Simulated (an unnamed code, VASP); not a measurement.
**PbO (PbO monolayer (from Pca2_1)) in two plane-wave programs**

One calculation is typed for both programs; each brings its own data sets. How far apart do they land? The cell is taken from a series of runs on this material, whose earlier steps may have relaxed, scaled, displaced or heated it; both programs get it as it stands.

Main program and level: unnamed code; plane waves, with VASP 6.6.1 beside it; HSE06.

**1. The starting structure**

The cell holds 8 atoms: 4 Pb and 4 O. Cell: a = 5.215 Å, b = 5.734 Å, c = 37.000 Å, α = 90.0°, β = 90.0°, γ = 90.0°. Vacuum lies along c.

Structure file:

```cif
data_structure
_symmetry_space_group_name_H-M 'P 1'
_symmetry_Int_Tables_number 1
_cell_length_a 5.2148
_cell_length_b 5.7343
_cell_length_c 37.0000
_cell_angle_alpha 90.000
_cell_angle_beta 90.000
_cell_angle_gamma 90.000
_cell_volume 1106.42
loop_
_atom_site_label
_atom_site_type_symbol
_atom_site_fract_x
_atom_site_fract_y
_atom_site_fract_z
_atom_site_occupancy
Pb1 Pb 0.98505 0.99839 0.46411 1
Pb2 Pb 0.98505 0.49839 0.53589 1
Pb3 Pb 0.48505 0.94978 0.53589 1
Pb4 Pb 0.48505 0.44978 0.46411 1
O5 O 0.90038 0.37390 0.47954 1
O6 O 0.90038 0.87390 0.52046 1
O7 O 0.40038 0.07426 0.47954 1
O8 O 0.40038 0.57426 0.52046 1
```

**2. VASP: single point, HSE06**

A single point takes one fixed geometry, so differences don't come from the geometry; what else differs is listed under the comparison.

Lines of VASP's logs that name or quote its potential files are left out.

The run reads the wave functions of an earlier VASP run, which isn't shown here.

INCAR reads:

```
SYSTEM = PbO
PREC = Accurate
ENCUT = 520
EDIFF = 1E-06
NELM = 100
ISMEAR = 0
SIGMA = 0.01
LREAL = .FALSE.
ALGO = Normal
LHFCALC = .TRUE.
AEXX = 0.25
GGA = PE
HFSCREEN = 0.208
LASPH = .TRUE.
NBANDS = 49
PRECFOCK = Fast
LORBIT = 11
LWAVE = .FALSE.
LCHARG = .FALSE.
ISIF = 2
LDIPOL = .TRUE.
IDIPOL = 3
DIPOL = 0.5 0.5 0.5
LVHAR = .TRUE.
```

POSCAR reads:

```
PbO
1.0
    5.2147708915      0.0000000000      0.0000000000
    0.0000000000      5.7343425689      0.0000000000
    0.0000000000      0.0000000000     37.0000000000
Pb O
4 4
Direct
    0.9850548743      0.9983865508      0.4641111600
    0.9850548743      0.4983865508      0.5358888400
    0.4850548743      0.9497754492      0.5358888400
    0.4850548743      0.4497754492      0.4641111600
    0.9003791257      0.3739036034      0.4795381231
    0.9003791257      0.8739036034      0.5204618769
    0.4003791257      0.0742583966      0.4795381231
    0.4003791257      0.5742583966      0.5204618769
```

KPOINTS reads:

```
Automatic mesh
0
Gamma
2 2 1
0 0 0
```

Potentials, in the order of the species: Pb_d and O (PBE family, release 64).

On the command line:

```
> export OMP_NUM_THREADS=3
> mpirun -np 1 vasp_std
```

Output:

```text
[banner, memory and clock lines left out]
running    1 mpi-ranks, on    1 nodes
 distrk:  each k-point on    1 cores,    1 groups
 distr:  one band on    1 cores,    1 groups
 Offloading initialized ...    1 GPUs detected
 POSCAR found type information on POSCAR PbO
 POSCAR found :  2 types and       8 ions
 LDA part: xc-table for (Slater+PW92), standard interpolation
 found WAVECAR, reading the header
 POSCAR, INCAR and KPOINTS ok, starting setup
 FFT: planning ... GRIDC
 FFT: planning ... GRID_SOFT
 FFT: planning ... GRID
 reading WAVECAR
 the WAVECAR file was read successfully
 initial charge from wavefunction
 entering main loop
       N       E                     dE             d eps       ncg     rms          rms(c)
DAV:   1    -0.527969882667E+02   -0.52797E+02   -0.18550E+00   491   0.116E+01    0.115E+00
DAV:   2    -0.528255875460E+02   -0.28599E-01   -0.34383E-01   502   0.246E+00    0.744E-01
DAV:   3    -0.528185977603E+02    0.69898E-02   -0.55446E-02   607   0.127E+00    0.467E-01
DAV:   4    -0.528183383768E+02    0.25938E-03   -0.78694E-03   502   0.542E-01    0.323E-01
DAV:   5    -0.528173161862E+02    0.10222E-02   -0.16595E-03   622   0.323E-01    0.154E-01
DAV:   6    -0.528171759442E+02    0.14024E-03   -0.58751E-04   487   0.125E-01    0.784E-02
DAV:   7    -0.528170928695E+02    0.83075E-04   -0.63184E-05   600   0.745E-02    0.484E-02
DAV:   8    -0.528170795717E+02    0.13298E-04   -0.51991E-05   551   0.381E-02    0.324E-02
DAV:   9    -0.528170802807E+02   -0.70898E-06   -0.80597E-06   479   0.193E-02
   1 F= -.52817080E+02 E0= -.52817080E+02  d E =-.374163E-13
```

From OUTCAR (step 2):

```text
ion  position               nearest neighbor table
   1  0.985  0.998  0.464-   6 2.25   5 2.27   7 2.28   4 3.67   4 3.67   3 3.73   3 3.73   2 3.91
                             2 3.91   4 4.09   4 4.09
   2  0.985  0.498  0.536-   5 2.25   6 2.27   8 2.28   3 3.67   3 3.67   4 3.73   4 3.73   1 3.91
                             1 3.91   3 4.09   3 4.09
   3  0.485  0.950  0.536-   7 2.25   8 2.27   6 2.28   2 3.67   2 3.67   1 3.73   1 3.73   4 3.91
                             4 3.91   2 4.09   2 4.09
   4  0.485  0.450  0.464-   8 2.25   7 2.27   5 2.28   1 3.67   1 3.67   2 3.73   2 3.73   3 3.91
                             3 3.91   1 4.09   1 4.09
   5  0.900  0.374  0.480-   2 2.25   1 2.27   4 2.28
   6  0.900  0.874  0.520-   1 2.25   2 2.27   3 2.28
   7  0.400  0.074  0.480-   3 2.25   4 2.27   1 2.28
   8  0.400  0.574  0.520-   4 2.25   3 2.27   2 2.28

  LATTYP: Found a simple orthorhombic cell.
 ALAT       =     5.2147708915
 B/A-ratio  =     1.0996346126
 C/A-ratio  =     7.0952302162

 Subroutine GETGRP returns: Found  4 space group operations
 (whereof  1 operations were pure point group operations)

The static configuration has the point symmetry C_1 .
 The point group associated with its full space group is C_2v.

 Found      4 irreducible k-points:

   k-points           NKPTS =      4   k-points in BZ     NKDIM =      4   number of bands    NBANDS=     49

   dimension x,y,z NGX =    40 NGY =   48 NGZ =  280
   dimension x,y,z NGXF=    80 NGYF=   96 NGZF=  560

   ENCUT  =  520.0 eV  38.22 Ry    6.18 a.u.   9.70 10.66 68.80*2*pi/ulx,y,z

   NELECT =      80.0000    total number of electrons

 k-points in reciprocal lattice and weights: Automatic mesh
   0.00000000  0.00000000  0.00000000       0.250
   0.50000000  0.00000000  0.00000000       0.250
   0.00000000  0.50000000  0.00000000       0.250
   0.50000000  0.50000000  0.00000000       0.250

  exchange ACFDT corr.  =         0.00000000  see jH, gK, PRB 81, 115126

 dipolmoment           0.000000      0.000000     -0.000000 electrons x Angstroem

 average (electrostatic) potential at core
       1 -93.4585       2 -93.4585       3 -93.4585       4 -93.4585       5 -70.8740
       6 -70.8740       7 -70.8741       8 -70.8741

 E-fermi :  -4.2003

 k-point     1 :       0.0000    0.0000    0.0000
  band No.  band energies     occupation
    ...
     36      -5.9313      2.00000
     37      -5.3212      2.00000
     38      -4.8370      2.00000
     39      -4.3789      2.00000
     40      -4.2496      2.00000
     41      -0.1476      0.00000
     42       0.1269      0.00000
     43       1.0575      0.00000
     44       1.1160      0.00000
     45       1.2618      0.00000
    ...

 k-point     2 :       0.5000    0.0000    0.0000
  band No.  band energies     occupation
    ...
     36      -5.6495      2.00000
     37      -5.1866      2.00000
     38      -5.1866      2.00000
     39      -4.4843      2.00000
     40      -4.4843      2.00000
     41       0.2937      0.00000
     42       0.2937      0.00000
     43       1.2205      0.00000
     44       1.2206      0.00000
     45       1.5106      0.00000
    ...

 k-point     3 :       0.0000    0.5000    0.0000
  band No.  band energies     occupation
    ...
     36      -5.6068      2.00000
     37      -5.0620      2.00000
     38      -5.0620      2.00000
     39      -4.5273      2.00000
     40      -4.5273      2.00000
     41       0.4507      0.00000
     42       0.4507      0.00000
     43       1.2257      0.00000
     44       1.2257      0.00000
     45       1.3509      0.00000
    ...

  Total       -3.3946295     -3.6215773     -3.0882206      0.0000000      0.0000000      0.0000000
  in kB       -4.9156660     -5.2443026     -4.4719641      0.0000000      0.0000000      0.0000000
  external PRESSURE =      -4.8773109 kB  Pullay stress =       0.0000000 kB

  energy-cutoff  :      520.00
  volume of cell :     1106.42
      direct lattice vectors                 reciprocal lattice vectors
     5.214770891  0.000000000  0.000000000     0.191762979  0.000000000  0.000000000
     0.000000000  5.734342569  0.000000000     0.000000000  0.174387907  0.000000000
     0.000000000  0.000000000 37.000000000     0.000000000  0.000000000  0.027027027

 POSITION                                       TOTAL-FORCE (eV/Angst)
 -----------------------------------------------------------------------------------
      5.13684      5.72509     17.17211         0.123098      0.177883      0.424325
      5.13684      2.85792     19.82789         0.123098      0.177883     -0.424325
      2.52945      5.44634     19.82789         0.123098     -0.177883     -0.424325
      2.52945      2.57917     17.17211         0.123098     -0.177883      0.424325
      4.69527      2.14409     17.74291        -0.123098     -0.179934      0.251027
      4.69527      5.01126     19.25709        -0.123098     -0.179934     -0.251027
      2.08789      0.42582     17.74291        -0.123098      0.179934      0.251027
      2.08789      3.29299     19.25709        -0.123098      0.179934     -0.251027
 -----------------------------------------------------------------------------------
    total drift:                               -0.000972      0.001417     -0.000010

  FREE ENERGIE OF THE ION-ELECTRON SYSTEM (eV)
  ---------------------------------------------------
  free  energy   TOTEN  =       -52.8170802807 eV

  energy  without entropy=      -52.8170802807  energy(sigma->0) =      -52.81708028

 vacuum level on the upper side and lower side of the slab         1.309         1.309

 total charge
# of ion       s       p       d       tot
------------------------------------------
    1        1.413   0.591   9.875  11.878
    2        1.413   0.591   9.875  11.878
    3        1.413   0.591   9.875  11.878
    4        1.413   0.591   9.875  11.878
    5        1.575   3.405   0.000   4.981
    6        1.575   3.405   0.000   4.981
    7        1.575   3.405   0.000   4.981
    8        1.575   3.405   0.000   4.981
--------------------------------------------------
tot         11.952  15.985  39.500  67.436

[... 1 further part left out ...]
```

**3. The unnamed code: single point, HSE06**

The unnamed code runs on its PAW soft_1 files.

The same cell, functional and mesh now go to the unnamed code.

input.yaml reads:

```yaml
crystal:
  lattice:
    - [5.2147708915, 0.0, 0.0]
    - [0.0, 5.7343425689, 0.0]
    - [0.0, 0.0, 37.0]
  atoms:
    - { symbol: Pb, position: [-0.0149451257, -0.0016134492, 0.46411116] }
    - { symbol: Pb, position: [0.9850548743, 0.4983865508, 0.53588884] }
    - { symbol: Pb, position: [0.4850548743, 0.9497754492, 0.53588884] }
    - { symbol: Pb, position: [0.4850548743, 0.4497754492, 0.46411116] }
    - { symbol: O, position: [0.9003791257, 0.3739036034, 0.4795381231] }
    - { symbol: O, position: [0.9003791257, 0.8739036034, 0.5204618769] }
    - { symbol: O, position: [0.4003791257, 0.0742583966, 0.4795381231] }
    - { symbol: O, position: [0.4003791257, 0.5742583966, 0.5204618769] }
  periodic: [true, true, false]
basis:
  ecutwfc: 420
  xc_grid: 2
hamiltonian:
  xc: hse06
  pseudopotentials: { kind: paw, paw: { folder: soft_1 } }
kpoints:
  mp_grid: { grid: [2, 2, 1] }
scf:
  occupations: { method: fixed }
  max_iter: 100
output:
  forces: true
  eigenvalues: true
  write_potential: true
  volumetric_format: npy
```

On the command line:

```
> dft run input.yaml --threads 32 --pin off --max-ram 84787MiB --backend cuda --events-out ev --progress --plain --runs-dir out --max-vram 78GiB
```

Output:

```text
exact exchange: scf.exx.singularity resolves to wigner_seitz, which cuts the screened interaction at the faces of the exchange supercell's Wigner-Seitz cell, so that each pair interacts once, at the s [...]
Engine: dft, aarch64-unknown-linux-gnu
[...]
Pseudopotential: Pb, paw, valence charge 14, recommended cutoff 420 eV (normal), soft_1/Pb.paw
Pseudopotential: O, paw, valence charge 6, recommended cutoff 420 eV (normal), soft_1/O.paw
Functional definition: HSE06
[...]
Crystal: 8 atoms, lattice volume = 1106.421 Å³
Basis set: ecut = 420 eV, 21565 PW (Γ), exchange–correlation on 72×80×500 points (8 copies of the dense FFT grid, shifted against one another)
Bands: 48, of which v1, the nominal top of the filled ones, is band 40 counted from 1 (39 counted from 0)
[...]
Space group: Pca21 (ITA 29), of the structure as read, at distance tolerance 1.0e-4 Å
k-points: 4
[...]
SCF iter   6: F=-49916.143192 eV  HF=-49916.143192 eV  |F-HF|=1.75e-9  |Δ(HF+E_count)|=   2.66e-8  Δρ=5.67e-7  dr2=2.20e-9  ethr=1.69e-12  ⟨swp⟩=7.2  Hψ=872  notcnv=0  defer=18
SCF 3 converged in 6 iterations: F = -49916.143192 eV  dr2 = 2.20e-9
  Residual-converged pass: ⟨swp⟩=3.5  Hψ=435  notcnv=0  max |occ|·‖R‖ = 8.7e-7 eV (tolerance 8.9e-7 eV)  dr2=2.21e-9  dr2_onsite=2.19e-10  max |Δocc| = 0.0e0
[...]
hybrid outer 2: dexx = +9.488e-7 eV, tail = 2.85e-8 eV, Δε = 2.96e-3 eV (about 7.04e-5 eV left of the loop's levels), ΔF = 6.17e-3 eV/Å (tail 6.54e-4)
hybrid SCF converged: 2 outer / 15 inner (+9 warm-up), last move |dexx| = 9.49e-7 eV, tail = 2.85e-8 eV
[...]
Free energy (F): -49916.143192 eV
[...]
Fermi energy:    -5.496937 eV
--- Per-component energies (eV) ---
[...]
--- Forces (eV/Å), atoms counted from 1 ---
[...]
--- Band table (eV) ---
[...]
```

Run time: 7.3 s. Hardware: 1 × NVIDIA GB200 (shared by up to 2 runs) with 32 threads of Arm Neoverse V2, shared host; peak memory 2.2 GiB.

**4. Side by side**

Known differences besides the potentials themselves: exact exchange at q = 0 is treated differently, which shows on coarse meshes; VASP keeps PBE cores, the unnamed code makes them for the functional; fixed occupations in the unnamed code, narrow Gaussian smearing in VASP; the unnamed code cuts the interaction across the vacuum, VASP repeats the sheet with a dipole correction (LDIPOL); the cutoff is 420 eV in the unnamed code and 520 eV in VASP; VASP takes a coarser grid for exact exchange (PRECFOCK = Fast). Total energies have different zeros and are not compared.

The two programs side by side:

```csv
quantity,unnamed code,VASP,difference
gap on the k mesh (eV),3.991,3.988,+0.004
```

Forces (eV/Å; atoms numbered as in POSCAR):

```
atom         unnamed x, y, z            VASP x, y, z
 Pb1     0.137, 0.203, 0.483     0.123, 0.178, 0.424
 Pb2    0.137, 0.203, -0.483    0.123, 0.178, -0.424
 Pb3   0.137, -0.203, -0.483   0.123, -0.178, -0.424
 Pb4    0.137, -0.203, 0.483    0.123, -0.178, 0.424
  O5   -0.137, -0.188, 0.259   -0.123, -0.180, 0.251
  O6  -0.137, -0.188, -0.259  -0.123, -0.180, -0.251
  O7    -0.137, 0.188, 0.259    -0.123, 0.180, 0.251
  O8   -0.137, 0.188, -0.259   -0.123, 0.180, -0.251
```

The forces differ by 28 meV/Å r.m.s., which is 11.7 % of the r.m.s. force of 0.237 eV/Å (both taken over all components). A gap on the mesh is an upper bound, since the band edges may lie between its points; neither run holds spin-orbit coupling, which can move the band edges of a compound of Pb. Where the cell holds vacuum, a pressure given here is an average over it and none of the material.

**5. Summary of results**

```
r.m.s. force difference (single point, HSE06) : 12 % of the r.m.s. force
```

The r.m.s. force difference is 12 % of the r.m.s. force (single point, HSE06), beyond the 3 % picked in this series as the mark of a large difference. What causes the difference of the single point, HSE06 pair stays open here. Such differences can come from data sets, numerical settings and the points named under the comparisons, not from the functional's error against experiment.

[Lines on the potential files, build, host, timing and source positions are cut from VASP's logs without a mark.]

[Logs are printed without paths, hosts, clocks, repeated set-up lines and the standing remarks that a program may print on its own settings, such as how far it seeks lower states.]

[Hosts, paths, dates, database ids (printed as entryN), source tags and the programs' standing remarks are cut or masked in the printed files.]

[VASP runs that did not converge can be left out without a line of their own.]
